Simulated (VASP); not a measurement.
# SrHBrO in VASP: further runs, part 2 of 2

VASP 6.6.1. The steps go on from the part before.

## 3. Electric field gradients, PBE

This run uses another cell than the first one, of 50.59 Å³/atom, 0.857 times its volume.

Input file INCAR:

```
SYSTEM = SrHBrO
PREC     = Accurate       ! precision mode
ENCUT    = 520            ! plane-wave cutoff, eV
EDIFF    = 1E-8           ! SCF threshold, eV
ISMEAR   = -1             ! smearing method
SIGMA    = 0.02           ! smearing width, eV
LREAL    = .False.        ! projectors in reciprocal space
LASPH    = .True.         ! aspherical terms in the spheres
NELM     = 60             ! most SCF steps
ALGO     = Normal         ! electronic algorithm
ISIF     = 2              ! what is computed and relaxed
LWAVE    = .False.        ! write WAVECAR
LCHARG   = .False.        ! write CHGCAR
GGA      = PE             ! functional
LEFG     = .True.       
NBANDS   = 34             ! bands
```

Input file KPOINTS:

```
regular mesh
0
Gamma
  8 8 1
  0 0 0
```

Input file POSCAR:

```
SrHBrO
1.0
    5.3252230610     -0.1742272057      0.0000000000
    3.7915183661      3.7433600212      0.0000000000
    0.0000000000      0.0000000000     19.6503130456
Br Sr H O
2 2 2 2
Direct
    0.4615062514      0.4615062514      0.6413597383
    0.3446527116      0.3446527116      0.3586402617
    0.1657450260      0.1657450260      0.5822864149
    0.6404139370      0.6404139370      0.4177135851
    0.8488993641      0.8488993641      0.5406104573
    0.9572595989      0.9572595989      0.4593895427
    0.7521802372      0.7521802372      0.5296105809
    0.0539787258      0.0539787258      0.4703894191
```

Potentials or basis: VASP PAW PBE potentials, release 64 (Br, Sr_sv, H, O).

Command:

```
$ cat potpaw_PBE.64/Br/POTCAR potpaw_PBE.64/Sr_sv/POTCAR potpaw_PBE.64/H/POTCAR potpaw_PBE.64/O/POTCAR > POTCAR
$ mpirun -np 1 vasp_std > vasp.out
```

OUTCAR:

```text
SYSTEM = SrHBrO
   PREC = Accurate
   ENCUT = 520
   EDIFF = 1E-8
   ISMEAR = -1
   LREAL = .False.
   LASPH = .True.
   NELM = 60
   ISIF = 2
   GGA = PE

 ion  position               nearest neighbor table
   1  0.462  0.462  0.641-   3 3.12   3 3.13   3 3.13
   2  0.345  0.345  0.359-   4 3.12   4 3.13   4 3.13
   3  0.166  0.166  0.582-   8 2.46   7 2.49   7 2.49   5 2.88   5 2.88   1 3.12   1 3.13   1 3.13
                             4 3.87   4 3.87
   4  0.640  0.640  0.418-   7 2.46   8 2.49   8 2.49   6 2.88   6 2.88   2 3.12   2 3.13   2 3.13
                             3 3.87   3 3.87
   5  0.849  0.849  0.541-   7 0.97   3 2.88   3 2.88
   6  0.957  0.957  0.459-   8 0.97   4 2.88   4 2.88
   7  0.752  0.752  0.530-   5 0.97   4 2.46   3 2.49   3 2.49
   8  0.054  0.054  0.470-   6 0.97   3 2.46   4 2.49   4 2.49

  LATTYP: Found a base centered orthorhombic cell.
 ALAT       =     4.2071058665
 B/A-ratio  =     2.3271317010
 C/A-ratio  =     4.6707436583

  Lattice vectors:

 A1 = (  -3.7915183661,  -3.7433600212,   0.0000000000)
 A2 = (   5.3252230610,  -0.1742272057,   0.0000000000)
 A3 = (   0.0000000000,   0.0000000000,  19.6503130456)

Analysis of symmetry for initial positions (statically):
=====================================================================
 Subroutine PRICEL returns:
 Original cell was already a primitive cell.

 Routine SETGRP: Setting up the symmetry group for a
 base centered orthorhombic supercell.

 Subroutine GETGRP returns: Found  4 space group operations
 (whereof  2 operations were pure point group operations)
 out of a pool of  8 trial point group operations.

The static configuration has the point symmetry C_1h.
 The point group associated with its full space group is C_2h.
[... 965 lines left out ...]
  energy-cutoff  :      520.00
  volume of cell :      404.69
      direct lattice vectors                 reciprocal lattice vectors
     5.325223061 -0.174227206  0.000000000     0.181762275 -0.184100648  0.000000000
     3.791518366  3.743360021  0.000000000     0.008459762  0.258571084  0.000000000
     0.000000000  0.000000000 19.650313046     0.000000000  0.000000000  0.050889775

 POSITION                                       TOTAL-FORCE (eV/Angst)
 -----------------------------------------------------------------------------------
      4.20743      1.64718     12.60292        -0.002287     -0.000895      0.092654
      3.14211      1.23011      7.04739         0.002287      0.000895     -0.092654
      1.51105      0.59157     11.44211        -0.004303     -0.001685      0.077457
      5.83849      2.28572      8.20820         0.004303      0.001685     -0.077457
      7.73920      3.02983     10.62316         0.128308      0.050232      0.030977
      8.72709      3.41659      9.02715        -0.128308     -0.050232     -0.030977
      6.85743      2.68463     10.40701        -0.101815     -0.039860     -0.007024
      0.49211      0.19266      9.24330         0.101815      0.039860      0.007024
 -----------------------------------------------------------------------------------
    total drift:                                0.000002      0.000001      0.000005

  FREE ENERGIE OF THE ION-ELECTRON SYSTEM (eV)
  ---------------------------------------------------
  free  energy   TOTEN  =       -38.9157732499 eV

  energy  without entropy=      -38.9157732499  energy(sigma->0) =      -38.91577325

 Electric field gradients (V/A^2)
---------------------------------------------------------------------
 ion       V_xx      V_yy      V_zz      V_xy      V_xz      V_yz
---------------------------------------------------------------------
   1      41.063     1.687   -42.750    18.206     5.762     2.256
   2      41.062     1.689   -42.751    18.204     5.762     2.256
   3      13.322   -43.246    29.924    26.155    -5.355    -2.096
   4      13.322   -43.246    29.924    26.155    -5.355    -2.096
   5      32.027   -13.557   -18.471    21.076    13.029     5.101
   6      32.029   -13.560   -18.468    21.078    13.029     5.101
   7      92.164   -41.418   -50.746    61.762    36.102    14.134
   8      92.163   -41.416   -50.747    61.761    36.102    14.134
---------------------------------------------------------------------

 Electric field gradients after diagonalization (V/A^2)
 (convention: |V_zz| > |V_xx| > |V_yy|)
----------------------------------------------------------------------
 ion       V_xx      V_yy      V_zz     asymmetry (V_yy - V_xx)/ V_zz
----------------------------------------------------------------------
   1     -43.169    -5.440    48.609       0.776
   2     -43.170    -5.438    48.608       0.776
   3      33.315    20.171   -53.486       0.246
   4      33.315    20.171   -53.486       0.246
   5     -21.808   -21.633    43.441       0.004
   6     -21.813   -21.631    43.443       0.004
   7     -65.597   -59.303   124.901       0.050
   8     -65.595   -59.304   124.900       0.050
----------------------------------------------------------------------

           NMR quadrupolar parameters

 Cq : quadrupolar parameter    Cq=e*Q*V_zz/h
 eta: asymmetry parameters     (V_yy - V_xx)/ V_zz
 Q  : nuclear electric quadrupole moment in mb (millibarn)
----------------------------------------------------------------------
 ion       Cq(MHz)       eta       Q (mb)
----------------------------------------------------------------------
   1       0.118       0.776       1.000
   2       0.118       0.776       1.000
   3      -0.129       0.246       1.000
   4      -0.129       0.246       1.000
   5       0.105       0.004       1.000
   6       0.105       0.004       1.000
   7       0.302       0.050       1.000
   8       0.302       0.050       1.000
----------------------------------------------------------------------
```

stdout:

```text
POSCAR found type information on POSCAR BrSrH O
 POSCAR found :  4 types and       8 ions
 scaLAPACK will be used
 LDA part: xc-table for (Slater+PW92), standard interpolation
 POSCAR, INCAR and KPOINTS ok, starting setup
 FFT: planning ... GRIDC
 FFT: planning ... GRID_SOFT
 FFT: planning ... GRID
 WAVECAR not read
 entering main loop
ion   1
     0.0000501    -0.1509840    -0.0509970     0.3120899    -0.1302632    -0.1632770
     0.0000689    -0.1509840    -0.0509970     0.3120899    -0.1302632    -0.1632770
     0.0000949    -0.1509840    -0.0509970     0.3120899    -0.1302632    -0.1632769
     0.0001307    -0.1509840    -0.0509970     0.3120899    -0.1302632    -0.1632769

     0.0000501   -16.4798375    -2.0847812    33.5263213    -5.3252183   -17.8216044
     0.0000689   -16.4794214    -2.0847264    33.5254743    -5.3250783   -17.8211544
     0.0000949   -16.4787500    -2.0846376    33.5241073    -5.3248515   -17.8204284
     0.0001307   -16.4776721    -2.0844946    33.5219123    -5.3244860   -17.8192626
[... 67 lines left out ...]
ion   8
     0.0000293   -16.0007315    -3.4859539    11.0847500    -8.9042751   -17.3034902
     0.0000403   -16.0007314    -3.4859539    11.0847499    -8.9042751   -17.3034901
     0.0000555   -16.0007312    -3.4859538    11.0847497    -8.9042749   -17.3034898
     0.0000765   -16.0007308    -3.4859537    11.0847494    -8.9042747   -17.3034894

     0.0000293   -52.8340998   -11.8699000    37.2597656   -30.3196364   -57.1357832
     0.0000403   -52.8340904   -11.8698979    37.2597590   -30.3196309   -57.1357731
     0.0000555   -52.8340745   -11.8698943    37.2597476   -30.3196217   -57.1357559
     0.0000765   -52.8340477   -11.8698882    37.2597286   -30.3196061   -57.1357269
```

Run time: 9.1 min. Hardware: 1 thread of Intel Xeon Platinum 8375C at 2.90GHz (Ice Lake), shared host; peak memory 0.72 GiB.

What came out:

```yaml
Free_energy: -38.9158 eV
Largest_force: 0.141 eV/Å
Band_gap_on_the_k_mesh: 4.51 eV, direct
```

Forces on the atoms (eV/Å):
```
Br  -0.002 -0.001  0.093
Br   0.002  0.001 -0.093
Sr  -0.004 -0.002  0.077
Sr   0.004  0.002 -0.077
H    0.128  0.050  0.031
H   -0.128 -0.050 -0.031
O   -0.102 -0.040 -0.007
O    0.102  0.040  0.007
```

Levels at points of the mesh, in eV from the valence-band top:
| k point | band 21 | band 22 | band 23 | band 24 | band 25 | band 26 | band 27 | band 28 |
| --- | --- | --- | --- | --- | --- | --- | --- | --- |
| (0.00, 0.00, 0.00) | -0.71 | -0.33 | -0.17 | 0.00 | 4.51 | 5.35 | 6.34 | 6.46 |
| (0.50, 0.00, 0.00) | -0.72 | -0.49 | -0.43 | -0.26 | 6.01 | 6.26 | 6.30 | 6.43 |
| (0.50, 0.50, 0.00) | -0.45 | -0.34 | -0.20 | -0.17 | 5.79 | 6.02 | 6.21 | 6.27 |

Electric field gradients, principal values (V/Å²):
```
atom    least   middle  greatest (by size)
1 Br   -5.440  -43.169              48.609
2 Br   -5.438  -43.170              48.608
3 Sr   20.171   33.315             -53.486
4 Sr   20.171   33.315             -53.486
 5 H  -21.633  -21.808              43.441
 6 H  -21.631  -21.813              43.443
 7 O  -59.303  -65.597             124.901
 8 O  -59.304  -65.595             124.900
```

Caveat: without QUAD_EFG the Cq values of the log hold for a quadrupole moment of 1 mb, not for the nuclei.
